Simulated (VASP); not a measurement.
# TiOs (Pm-3m) in VASP: notebook

Runs on TiOs. Level: PBEsol. Tasks: electric field gradients.

Everything below comes from runs of VASP 6.6.1. Logs are shortened: lines on timing, memory, paths and dates and some standing lists are left out, and cuts for length are marked.

### Step 1. The cell of the first run

Symmetry: Pm-3m, No. 221, cubic system. Conventional cell: a = 3.070 Å, b = 3.070 Å, c = 3.070 Å, α = 90.00°, β = 90.00°, γ = 90.00°. Ti (site symmetry m-3m) has 8 Os at 2.66 Å and 6 Ti at 3.07 Å within 3.5 Å. Os (site symmetry m-3m) has 8 Ti at 2.66 Å and 6 Os at 3.07 Å within 3.5 Å.

### Step 2. Electric field gradients, PBEsol (volume scaled by 0.99)

The input, INCAR:

```
ALGO = Normal
EDIFF = 1E-8
ENCUT = 520
GGA = PS
ISIF = 2
ISMEAR = -1
LASPH = True
LCHARG = False
LEFG = True
LREAL = False
LWAVE = False
NBANDS = 17
NELM = 80
PREC = Accurate
SIGMA = 0.03
```

The input, KPOINTS:

```
k-points
0
Gamma
  13 13 13
```

The input, POSCAR:

```
TiOs
1.0
    3.0696989197      0.0000000000      0.0000000000
    0.0000000000      3.0696989197      0.0000000000
    0.0000000000      0.0000000000      3.0696989197
Ti Os
1 1
Direct
    0.5000000000      0.5000000000      0.5000000000
    0.0000000000      0.0000000000      0.0000000000
```

Potentials or basis: VASP PAW PBE potentials, release 64 (Ti_sv, Os).

Command:

```bash
$ cat potpaw_PBE.64/Ti_sv/POTCAR potpaw_PBE.64/Os/POTCAR > POTCAR
$ mpirun -np 1 vasp_std > vasp.out
```

OUTCAR:

```text
EDIFF = 1E-8
   ENCUT = 520
   GGA = PS
   ISIF = 2
   ISMEAR = -1
   LASPH = True
   LREAL = False
   NELM = 80
   PREC = Accurate

 ion  position               nearest neighbor table
   1  0.500  0.500  0.500-   2 2.66   2 2.66   2 2.66   2 2.66   2 2.66   2 2.66   2 2.66   2 2.66

   2  0.000  0.000  0.000-   1 2.66   1 2.66   1 2.66   1 2.66   1 2.66   1 2.66   1 2.66   1 2.66

  LATTYP: Found a simple cubic cell.
 ALAT       =     3.0696989197

  Lattice vectors:

 A1 = (   3.0696989197,   0.0000000000,   0.0000000000)
 A2 = (   0.0000000000,   3.0696989197,   0.0000000000)
 A3 = (   0.0000000000,   0.0000000000,   3.0696989197)

Analysis of symmetry for initial positions (statically):
=====================================================================
 Subroutine PRICEL returns:
 Original cell was already a primitive cell.

 Routine SETGRP: Setting up the symmetry group for a
 simple cubic supercell.

 Subroutine GETGRP returns: Found 48 space group operations
 (whereof 48 operations were pure point group operations)
 out of a pool of 48 trial point group operations.

The static configuration has the point symmetry O_h .

Analysis of symmetry for dynamics (positions and initial velocities):
=====================================================================
 Subroutine PRICEL returns:
 Original cell was already a primitive cell.

 Routine SETGRP: Setting up the symmetry group for a
 simple cubic supercell.

 Subroutine GETGRP returns: Found 48 space group operations
 (whereof 48 operations were pure point group operations)
 out of a pool of 48 trial point group operations.

The dynamic configuration has the point symmetry O_h .

 Subroutine INISYM returns: Found 48 space group operations
 (whereof 48 operations are pure point group operations),
 and found     1 'primitive' translations

----------------------------------------------------------------------------------------

                                     Primitive cell

  volume of cell :      28.9259

  direct lattice vectors                    reciprocal lattice vectors
     3.069698920  0.000000000  0.000000000     0.325764847  0.000000000  0.000000000
     0.000000000  3.069698920  0.000000000     0.000000000  0.325764847  0.000000000
     0.000000000  0.000000000  3.069698920     0.000000000  0.000000000  0.325764847

  length of vectors
     3.069698920  3.069698920  3.069698920     0.325764847  0.325764847  0.325764847

  position of ions in fractional coordinates (direct lattice)
     0.500000000  0.500000000  0.500000000
     0.000000000  0.000000000  0.000000000

  ion indices of the primitive-cell ions
   primitive index   ion index
                 1           1
                 2           2

----------------------------------------------------------------------------------------

 KPOINTS: k-points

Automatic generation of k-mesh.
 Grid dimensions read from file:
 generate k-points for:   13   13   13

 Generating k-lattice:

  Cartesian coordinates                     Fractional coordinates (reciprocal lattice)
     0.025058834  0.000000000  0.000000000     0.076923077  0.000000000  0.000000000
     0.000000000  0.025058834  0.000000000     0.000000000  0.076923077  0.000000000
     0.000000000  0.000000000  0.025058834     0.000000000  0.000000000  0.076923077

  Length of vectors
     0.025058834  0.025058834  0.025058834

  Shift w.r.t. Gamma in fractional coordinates (k-lattice)
     0.000000000  0.000000000  0.000000000

 Subroutine IBZKPT returns following result:
 ===========================================

 Found     84 irreducible k-points:

 Following reciprocal coordinates:
            Coordinates               Weight
  0.000000  0.000000  0.000000      1.000000
  0.076923  0.000000  0.000000      6.000000
  0.153846  0.000000  0.000000      6.000000
  0.230769  0.000000  0.000000      6.000000
  0.307692  0.000000  0.000000      6.000000
  0.384615  0.000000  0.000000      6.000000
[... 16 lines left out ...]
  0.307692  0.307692  0.000000     12.000000
  0.384615  0.307692  0.000000     24.000000
 [... further k-points ...]
   k-points           NKPTS =     84   k-points in BZ     NKDIM =     84   number of bands    NBANDS=     17
   number of dos      NEDOS =    301   number of ions     NIONS =      2
   total plane-waves  NPLWV =  13824
   dimension x,y,z NGX =    24 NGY =   24 NGZ =   24
   dimension x,y,z NGXF=    48 NGYF=   48 NGZF=   48
   ions per type =               1   1
   NGX,Y,Z   is equivalent  to a cutoff of  13.00, 13.00, 13.00 a.u.
   NGXF,Y,Z  is equivalent  to a cutoff of  26.00, 26.00, 26.00 a.u.
 SYSTEM =  unknown system
   PREC   = accura    normal or accurate (medium, high low for compatibility)
   ISTART =      0    job   : 0-new  1-cont  2-samecut
   ICHARG =      2    charge: 1-file 2-atom 10-const
   ISPIN  =      1    spin polarized calculation?
   LNONCOLLINEAR =      F non collinear calculations
   LSORBIT =      F    spin-orbit coupling
   LASPH  =      T    aspherical Exc in radial PAW
   ENCUT  =  520.0 eV  38.22 Ry    6.18 a.u.   5.71  5.71  5.71*2*pi/ulx,y,z
   NELM   =     80;   NELMIN=  2; NELMDL= -5     # of ELM steps
   EDIFF  = 0.1E-07   stopping-criterion for ELM
   LREAL  =      F    real-space projection
   EDIFFG = 0.1E-06   stopping-criterion for IOM
   NSW    =      0    number of steps for IOM
   IBRION =     -1    ionic relax: 0-MD 1-quasi-New 2-CG
   NFREE  =      0    steps in history (QN), initial steepest desc. (CG)
   ISIF   =      2    stress and relaxation
   ISYM   =      2    0-nonsym 1-usesym 2-fastsym
   POTIM  = 0.5000    time-step for ionic-motion
   TEBEG  =    0.0;   TEEND  =   0.0 temperature during run
   PSTRESS=    0.0 pullay stress
   NELECT =      20.0000    total number of electrons
   NUPDOWN=      -1.0000    fix difference up-down
   EMIN   =  10.00;   EMAX   =-10.00  energy-range for DOS
   EFERMI =   0.00;   METHOD = LEGACY
   ISMEAR =    -1;   SIGMA  =   0.03  broadening in eV -4-tet -1-fermi 0-gaus
   EFERMI_NEDOS =   21; number of points for ismear=-14 and -15
   IALGO  =     38    algorithm
   IMIX   =      4    mixing-type and parameters
     AMIX     =   0.40;   BMIX     =  1.00
     AMIX_MAG =   1.60;   BMIX_MAG =  1.00
  volume/ion in A,a.u.               =      14.46        97.60
  Fermi-wavevector in a.u.,A,eV,Ry     =   1.447624  2.735612 28.512569  2.095615
  Thomas-Fermi vector in A             =   2.565557
   LORBIT       =      0    0 simple, 1 ext, 2 COOP (PROOUT), +10 PAW based schemes
   GGA     = PS    functional components
   LHFCALC =     F    Hartree Fock is set to
   AEXX    =    0.0000 exact exchange contribution
   IVDW    =     0    specifies the selected vdW correction
   LEPSILON=     F    determine dielectric tensor
   LRPA    =     F    only Hartree local field effects (RPA)
 non-spin polarized calculation
  energy-cutoff  :      520.00
  volume of cell :       28.93
 maximum number of plane-waves:       800
 NGX is ok and might be reduce to    24
   NGX = 11   NGY = 11   NGZ = 11

 number of electron      20.0000007 magnetization

 Free energy of the ion-electron system (eV)
  ---------------------------------------------------
  ext. energy  EPLUGINS =         0.00000000
  ---------------------------------------------------
  free energy    TOTEN  =       -22.02284252 eV

  energy without entropy =      -22.02187442  energy(sigma->0) =      -22.02235847

 E-fermi :   9.4167     XC(G=0): -13.2807

 val. band max:        9.2958708829   @ k =   0.4615   0.3846   0.0769
 cond. band min:       9.4390107613   @ k =   0.4615   0.3846   0.0000
 fundamental gap:      0.1431398784
 Fermi energy:         9.4167372699

 k-point     1 :       0.0000    0.0000    0.0000
  band No.  band energies     occupation
      1     -47.3553      2.00000
      2     -23.5957      2.00000
      3     -23.5957      2.00000
      4     -23.5957      2.00000
      5       0.7916      2.00000
      6       4.0308      2.00000
[... 9 lines left out ...]
     16      18.4429      0.00000
     17      18.4429      0.00000
[... 441 lines left out ...]
 k-point    24 :       0.3846    0.3077    0.0000
  band No.  band energies     occupation
      1     -47.3180      2.00000
      2     -23.7872      2.00000
      3     -23.7331      2.00000
      4     -23.5742      2.00000
      5       3.7767      2.00000
      6       4.7003      2.00000
[... 9 lines left out ...]
     16      14.1687      0.00000
     17      19.1292      0.00000

 [... further k-points ...]

------------------------ aborting loop because EDIFF is reached ----------------------------------------

  FORCE on cell =-STRESS in cart. coord.  units (eV):
  Direction    XX          YY          ZZ          XY          YZ          ZX
  --------------------------------------------------------------------------------------
  -------------------------------------------------------------------------------------
  Total       -0.3841508     -0.3841508     -0.3841508      0.0000000     -0.0000000     -0.0000000
  in kB      -21.2777124    -21.2777124    -21.2777124      0.0000000     -0.0000000     -0.0000000
  external PRESSURE =     -21.2777124 kB  Pullay stress =       0.0000000 kB

 VOLUME and BASIS-vectors are now :
 -----------------------------------------------------------------------------
  energy-cutoff  :      520.00
  volume of cell :       28.93
      direct lattice vectors                 reciprocal lattice vectors
     3.069698920  0.000000000  0.000000000     0.325764847  0.000000000  0.000000000
     0.000000000  3.069698920  0.000000000     0.000000000  0.325764847  0.000000000
     0.000000000  0.000000000  3.069698920     0.000000000  0.000000000  0.325764847

 POSITION                                       TOTAL-FORCE (eV/Angst)
 -----------------------------------------------------------------------------------
      1.53485      1.53485      1.53485         0.000000      0.000000      0.000000
      0.00000      0.00000      0.00000         0.000000      0.000000      0.000000
 -----------------------------------------------------------------------------------
    total drift:                                0.000000      0.000000     -0.000000

  FREE ENERGIE OF THE ION-ELECTRON SYSTEM (eV)
  ---------------------------------------------------
  free  energy   TOTEN  =       -22.0228425191 eV

  energy  without entropy=      -22.0218744231  energy(sigma->0) =      -22.02235847

 Electric field gradients (V/A^2)
---------------------------------------------------------------------
 ion       V_xx      V_yy      V_zz      V_xy      V_xz      V_yz
---------------------------------------------------------------------
   1      -0.000    -0.000    -0.000     0.000     0.000     0.000
   2      -0.000    -0.000    -0.000     0.000    -0.000     0.000
---------------------------------------------------------------------

 Electric field gradients after diagonalization (V/A^2)
 (convention: |V_zz| > |V_xx| > |V_yy|)
----------------------------------------------------------------------
 ion       V_xx      V_yy      V_zz     asymmetry (V_yy - V_xx)/ V_zz
----------------------------------------------------------------------
   1      -0.000    -0.000    -0.000      -0.102
   2      -0.000    -0.000    -0.000      -0.069
----------------------------------------------------------------------

           NMR quadrupolar parameters

 Cq : quadrupolar parameter    Cq=e*Q*V_zz/h
 eta: asymmetry parameters     (V_yy - V_xx)/ V_zz
 Q  : nuclear electric quadrupole moment in mb (millibarn)
----------------------------------------------------------------------
 ion       Cq(MHz)       eta       Q (mb)
----------------------------------------------------------------------
   1      -0.000      -0.102       1.000
   2      -0.000      -0.069       1.000
----------------------------------------------------------------------
```

Run time: 51 s. Hardware: 1 thread of AMD EPYC 7R43 (Zen 3), shared host; peak memory 0.14 GiB.

Results:

```yaml
Free_energy: -22.0228 eV
Pressure: -2.1 GPa
Band_gap_on_the_k_mesh: zero (band 10 reaches 9.93 eV, above the bottom of band 11 at 8.94 eV)
```

Caveat: without QUAD_EFG the Cq values of the log hold for a quadrupole moment of 1 mb, not for the nuclei; the PAW data sets were made with another functional, which shifts forces and pressure a little; spin-orbit coupling is left out, which moves the levels of the heavy elements.

(Continued in part 2 of 3.)
